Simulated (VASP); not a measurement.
# CaC2 (I4/mmm) in VASP: notebook

The runs below take CaC2 through single point, with PBEsol.

Program: VASP 6.6.1. These are calculated values, not measurements. Logs are shortened: lines on timing, memory, paths and dates and some standing lists are left out, and cuts for length are marked.

### 1 The cell of the first run

The structure is tetragonal, space group I4/mmm (No. 139). The conventional cell has a = 3.675 Å, b = 3.675 Å, c = 6.244 Å, α = 90.00°, β = 90.00°, γ = 90.00°. Ca (site symmetry 4/mmm) has 10 C at 2.51 to 2.67 Å within 3.3 Å. Within 1.6 Å of C (site symmetry 4mm) lie 1 C at 1.22 Å.

### 2 Single point, PBEsol (strain -0.050 along x and y, -0.025 along z)

The input, INCAR:

```
PREC = Accurate ; ENCUT = 520
EDIFF = 1E-6 ; ISMEAR = 0
SIGMA = 0.05 ; LREAL = F
LASPH = T ; NELM = 80
ALGO = Normal ; ISIF = 2
LWAVE = F ; LCHARG = T
GGA = PS ; LELF = T
LVHAR = T ; NBANDS = 16
```

The input, KPOINTS:

```
regular mesh
0
Gamma
  10 10 10
```

The input, POSCAR:

```
CaC2
1.0
   -1.8375836694      1.8375836694      3.1220584614
    1.8375836694     -1.8375836694      3.1220584614
    1.8375836694      1.8375836694     -3.1220584614
Ca C
1 2
Direct
    0.0000000000      0.0000000000      0.0000000000
    0.5978927200      0.5978927200      0.0000000000
    0.4021072800      0.4021072800      0.0000000000
```

Potentials or basis: VASP PAW PBE potentials, release 64 (Ca_sv, C).

Command:

```sh
> cat potpaw_PBE.64/Ca_sv/POTCAR potpaw_PBE.64/C/POTCAR > POTCAR
> mpirun -np 1 vasp_std > vasp.out
```

OUTCAR:

```text
PREC = Accurate
   ENCUT = 520
   EDIFF = 1E-6
   ISMEAR = 0
   LREAL = F
   LASPH = T
   NELM = 80
   ISIF = 2
   GGA = PS

 ion  position               nearest neighbor table
   1  0.000  0.000  0.000-   2 2.51   3 2.51
   2  0.598  0.598  0.000-   3 1.22   1 2.51
   3  0.402  0.402  0.000-   2 1.22   1 2.51

  LATTYP: Found a body centered tetragonal cell.
 ALAT       =     3.6751673388
 C/A-ratio  =     1.6990020718

  Lattice vectors:

 A1 = (  -1.8375836694,   1.8375836694,   3.1220584614)
 A2 = (   1.8375836694,  -1.8375836694,   3.1220584614)
 A3 = (   1.8375836694,   1.8375836694,  -3.1220584614)

Analysis of symmetry for initial positions (statically):
=====================================================================
 Subroutine PRICEL returns:
 Original cell was already a primitive cell.

 Routine SETGRP: Setting up the symmetry group for a
 body centered tetragonal supercell.

 Subroutine GETGRP returns: Found 16 space group operations
 (whereof 16 operations were pure point group operations)
 out of a pool of 16 trial point group operations.

The static configuration has the point symmetry D_4h.

Analysis of symmetry for dynamics (positions and initial velocities):
=====================================================================
 Subroutine PRICEL returns:
 Original cell was already a primitive cell.

 Routine SETGRP: Setting up the symmetry group for a
 body centered tetragonal supercell.

 Subroutine GETGRP returns: Found 16 space group operations
 (whereof 16 operations were pure point group operations)
 out of a pool of 16 trial point group operations.

The dynamic configuration has the point symmetry D_4h.

 Subroutine INISYM returns: Found 16 space group operations
 (whereof 16 operations are pure point group operations),
 and found     1 'primitive' translations

----------------------------------------------------------------------------------------

                                     Primitive cell

  volume of cell :      42.1692

  direct lattice vectors                    reciprocal lattice vectors
    -1.837583669  1.837583669  3.122058461     0.000000000  0.272096454  0.160150749
     1.837583669 -1.837583669  3.122058461     0.272096454  0.000000000  0.160150749
     1.837583669  1.837583669 -3.122058461     0.272096454  0.272096454  0.000000000

  length of vectors
     4.062102475  4.062102475  4.062102475     0.315728907  0.315728907  0.384802495

  position of ions in fractional coordinates (direct lattice)
     0.000000000  0.000000000  0.000000000
     0.597892720  0.597892720  0.000000000
     0.402107280  0.402107280  0.000000000

  ion indices of the primitive-cell ions
   primitive index   ion index
                 1           1
                 2           2
                 3           3

----------------------------------------------------------------------------------------

 KPOINTS: regular mesh

Automatic generation of k-mesh.
 Grid dimensions read from file:
 generate k-points for:   10   10   10

 Generating k-lattice:

  Cartesian coordinates                     Fractional coordinates (reciprocal lattice)
     0.000000000  0.027209645  0.016015075     0.100000000 -0.000000000  0.000000000
     0.027209645  0.000000000  0.016015075    -0.000000000  0.100000000  0.000000000
     0.027209645  0.027209645  0.000000000     0.000000000  0.000000000  0.100000000

  Length of vectors
     0.031572891  0.031572891  0.038480250

  Shift w.r.t. Gamma in fractional coordinates (k-lattice)
     0.000000000  0.000000000  0.000000000

 Subroutine IBZKPT returns following result:
 ===========================================

 Found    102 irreducible k-points:

 Following reciprocal coordinates:
            Coordinates               Weight
  0.000000  0.000000  0.000000      1.000000
  0.100000  0.000000 -0.000000      8.000000
  0.200000  0.000000 -0.000000      8.000000
  0.300000 -0.000000  0.000000      8.000000
  0.400000  0.000000 -0.000000      8.000000
  0.500000  0.000000 -0.000000      4.000000
[... 16 lines left out ...]
  0.300000  0.300000  0.000000      8.000000
  0.400000  0.300000  0.000000     16.000000
 [... further k-points ...]
   k-points           NKPTS =    102   k-points in BZ     NKDIM =    102   number of bands    NBANDS=     16
   number of dos      NEDOS =    301   number of ions     NIONS =      3
   total plane-waves  NPLWV =  27000
   dimension x,y,z NGX =    30 NGY =   30 NGZ =   30
   dimension x,y,z NGXF=    60 NGYF=   60 NGZF=   60
   ions per type =               1   2
   NGX,Y,Z   is equivalent  to a cutoff of  12.28, 12.28, 12.28 a.u.
   NGXF,Y,Z  is equivalent  to a cutoff of  24.56, 24.56, 24.56 a.u.
 SYSTEM =  unknown system
   PREC   = accura    normal or accurate (medium, high low for compatibility)
   ISTART =      0    job   : 0-new  1-cont  2-samecut
   ICHARG =      2    charge: 1-file 2-atom 10-const
   ISPIN  =      1    spin polarized calculation?
   LNONCOLLINEAR =      F non collinear calculations
   LSORBIT =      F    spin-orbit coupling
   LASPH  =      T    aspherical Exc in radial PAW
   ENCUT  =  520.0 eV  38.22 Ry    6.18 a.u.   7.55  7.55  7.55*2*pi/ulx,y,z
   NELM   =     80;   NELMIN=  2; NELMDL= -5     # of ELM steps
   EDIFF  = 0.1E-05   stopping-criterion for ELM
   LREAL  =      F    real-space projection
   EDIFFG = 0.1E-04   stopping-criterion for IOM
   NSW    =      0    number of steps for IOM
   IBRION =     -1    ionic relax: 0-MD 1-quasi-New 2-CG
   NFREE  =      0    steps in history (QN), initial steepest desc. (CG)
   ISIF   =      2    stress and relaxation
   ISYM   =      2    0-nonsym 1-usesym 2-fastsym
   POTIM  = 0.5000    time-step for ionic-motion
   TEBEG  =    0.0;   TEEND  =   0.0 temperature during run
   PSTRESS=    0.0 pullay stress
   NELECT =      18.0000    total number of electrons
   NUPDOWN=      -1.0000    fix difference up-down
   EMIN   =  10.00;   EMAX   =-10.00  energy-range for DOS
   EFERMI =   0.00;   METHOD = LEGACY
   ISMEAR =     0;   SIGMA  =   0.05  broadening in eV -4-tet -1-fermi 0-gaus
   EFERMI_NEDOS =   21; number of points for ismear=-14 and -15
   IALGO  =     38    algorithm
   IMIX   =      4    mixing-type and parameters
     AMIX     =   0.40;   BMIX     =  1.00
     AMIX_MAG =   1.60;   BMIX_MAG =  1.00
  volume/ion in A,a.u.               =      14.06        94.86
  Fermi-wavevector in a.u.,A,eV,Ry     =   1.232633  2.329339 20.672487  1.519385
  Thomas-Fermi vector in A             =   2.367396
   LORBIT       =      0    0 simple, 1 ext, 2 COOP (PROOUT), +10 PAW based schemes
   GGA     = PS    functional components
   LHFCALC =     F    Hartree Fock is set to
   AEXX    =    0.0000 exact exchange contribution
   IVDW    =     0    specifies the selected vdW correction
   LEPSILON=     F    determine dielectric tensor
   LRPA    =     F    only Hartree local field effects (RPA)
 non-spin polarized calculation
 Gauss-broadening in eV      SIGMA  =   0.05
  energy-cutoff  :      520.00
  volume of cell :       42.17
 maximum number of plane-waves:      1159
   NGX = 15   NGY = 15   NGZ = 15

 number of electron      18.0000002 magnetization

 Free energy of the ion-electron system (eV)
  ---------------------------------------------------
  ext. energy  EPLUGINS =         0.00000000
  ---------------------------------------------------
  free energy    TOTEN  =       -21.04444117 eV

  energy without entropy =      -21.04444117  energy(sigma->0) =      -21.04444117

 E-fermi :   2.5583     XC(G=0): -10.1715

 val. band max:        2.2359893197   @ k =  -0.4000  -0.4000   0.4000
 cond. band min:       2.9929793574   @ k =   0.5000   0.5000  -0.0000
 fundamental gap:      0.7569900377
 Fermi energy:         2.5582645138

 k-point     1 :       0.0000    0.0000    0.0000
  band No.  band energies     occupation
      1     -36.1591      2.00000
      2     -17.2673      2.00000
      3     -17.2673      2.00000
      4     -17.1456      2.00000
      5     -11.2085      2.00000
      6      -0.9071      2.00000
[... 8 lines left out ...]
     15      12.2608      0.00000
     16      12.2608      0.00000

 k-point     2 :       0.1000    0.0000   -0.0000
  band No.  band energies     occupation
      1     -36.1570      2.00000
      2     -17.2972      2.00000
      3     -17.2661      2.00000
      4     -17.1525      2.00000
      5     -11.1438      2.00000
      6      -1.1178      2.00000
[... 8 lines left out ...]
     15      11.9225      0.00000
     16      12.1007      0.00000

 k-point     3 :       0.2000    0.0000   -0.0000
  band No.  band energies     occupation
      1     -36.1516      2.00000
      2     -17.3764      2.00000
      3     -17.2630      2.00000
      4     -17.1673      2.00000
      5     -10.9740      2.00000
      6      -1.5462      2.00000
[... 8 lines left out ...]
     15      11.1482      0.00000
     16      11.6131      0.00000

 k-point     4 :       0.3000   -0.0000    0.0000
  band No.  band energies     occupation
      1     -36.1449      2.00000
      2     -17.4725      2.00000
      3     -17.2592      2.00000
      4     -17.1832      2.00000
      5     -10.7623      2.00000
      6      -1.9881      2.00000
[... 8 lines left out ...]
     15      10.3668      0.00000
     16      10.8179      0.00000
[... 324 lines left out ...]
 k-point    22 :      -0.2000    0.2000    0.0000
  band No.  band energies     occupation
      1     -36.1469      2.00000
      2     -17.3833      2.00000
      3     -17.3179      2.00000
      4     -17.1628      2.00000
      5     -10.8969      2.00000
      6      -1.1630      2.00000
[... 8 lines left out ...]
     15      10.3901      0.00000
     16      12.3831      0.00000

 k-point    23 :       0.3000    0.3000    0.0000
  band No.  band energies     occupation
      1     -36.1326      2.00000
      2     -17.4398      2.00000
      3     -17.4020      2.00000
      4     -17.2101      2.00000
      5     -10.6752      2.00000
      6      -2.0252      2.00000
[... 8 lines left out ...]
     15      10.6076      0.00000
     16      11.3126      0.00000

 k-point    24 :       0.4000    0.3000    0.0000
  band No.  band energies     occupation
      1     -36.1293      2.00000
      2     -17.4738      2.00000
      3     -17.3944      2.00000
      4     -17.2104      2.00000
      5     -10.6832      2.00000
      6      -1.7658      2.00000
[... 8 lines left out ...]
     15      10.9487      0.00000
     16      11.2594      0.00000

 [... further k-points ...]

------------------------ aborting loop because EDIFF is reached ----------------------------------------

  FORCE on cell =-STRESS in cart. coord.  units (eV):
  Direction    XX          YY          ZZ          XY          YZ          ZX
  --------------------------------------------------------------------------------------
  -------------------------------------------------------------------------------------
  Total        1.8408848      1.8408848      4.9425049      0.0000000      0.0000000     -0.0000000
  in kB       69.9426231     69.9426231    187.7856575      0.0000000      0.0000000     -0.0000000
  external PRESSURE =     109.2236346 kB  Pullay stress =       0.0000000 kB

 VOLUME and BASIS-vectors are now :
 -----------------------------------------------------------------------------
  energy-cutoff  :      520.00
  volume of cell :       42.17
      direct lattice vectors                 reciprocal lattice vectors
    -1.837583669  1.837583669  3.122058461     0.000000000  0.272096454  0.160150749
     1.837583669 -1.837583669  3.122058461     0.272096454  0.000000000  0.160150749
     1.837583669  1.837583669 -3.122058461     0.272096454  0.272096454  0.000000000

 POSITION                                       TOTAL-FORCE (eV/Angst)
 -----------------------------------------------------------------------------------
      0.00000      0.00000      0.00000         0.000000      0.000000     -0.000000
      0.00000      0.00000      3.73331        -0.000000     -0.000000      3.056367
      0.00000      0.00000      2.51080         0.000000      0.000000     -3.056367
 -----------------------------------------------------------------------------------
    total drift:                               -0.000000     -0.000000      0.000000

  FREE ENERGIE OF THE ION-ELECTRON SYSTEM (eV)
  ---------------------------------------------------
  free  energy   TOTEN  =       -21.0444411676 eV

  energy  without entropy=      -21.0444411676  energy(sigma->0) =      -21.04444117
```

Wall time 46 s (1 thread of Intel Xeon 8481C, shared host); peak memory 0.21 GiB.

Results:

| Quantity | Value |
| --- | --- |
| Free energy | -21.0444 eV |
| Pressure | 10.9 GPa |
| Largest force | 3.056 eV/Å |
| Band gap on the k mesh | 0.76 eV (least direct gap 1.98 eV) |

Forces on the atoms (eV/Å):
```
Ca   0.000  0.000  0.000
C    0.000  0.000  3.056
C    0.000  0.000 -3.056
```

Caveat: the cell differs from its parent crystal (strain -0.050 along x and y, -0.025 along z); the stress differs along the axes, from 7 to 19 GPa; the PAW data sets were made with another functional, which shifts forces and pressure a little. A k mesh can miss the band edges.

(Continued in part 2 of 2.)
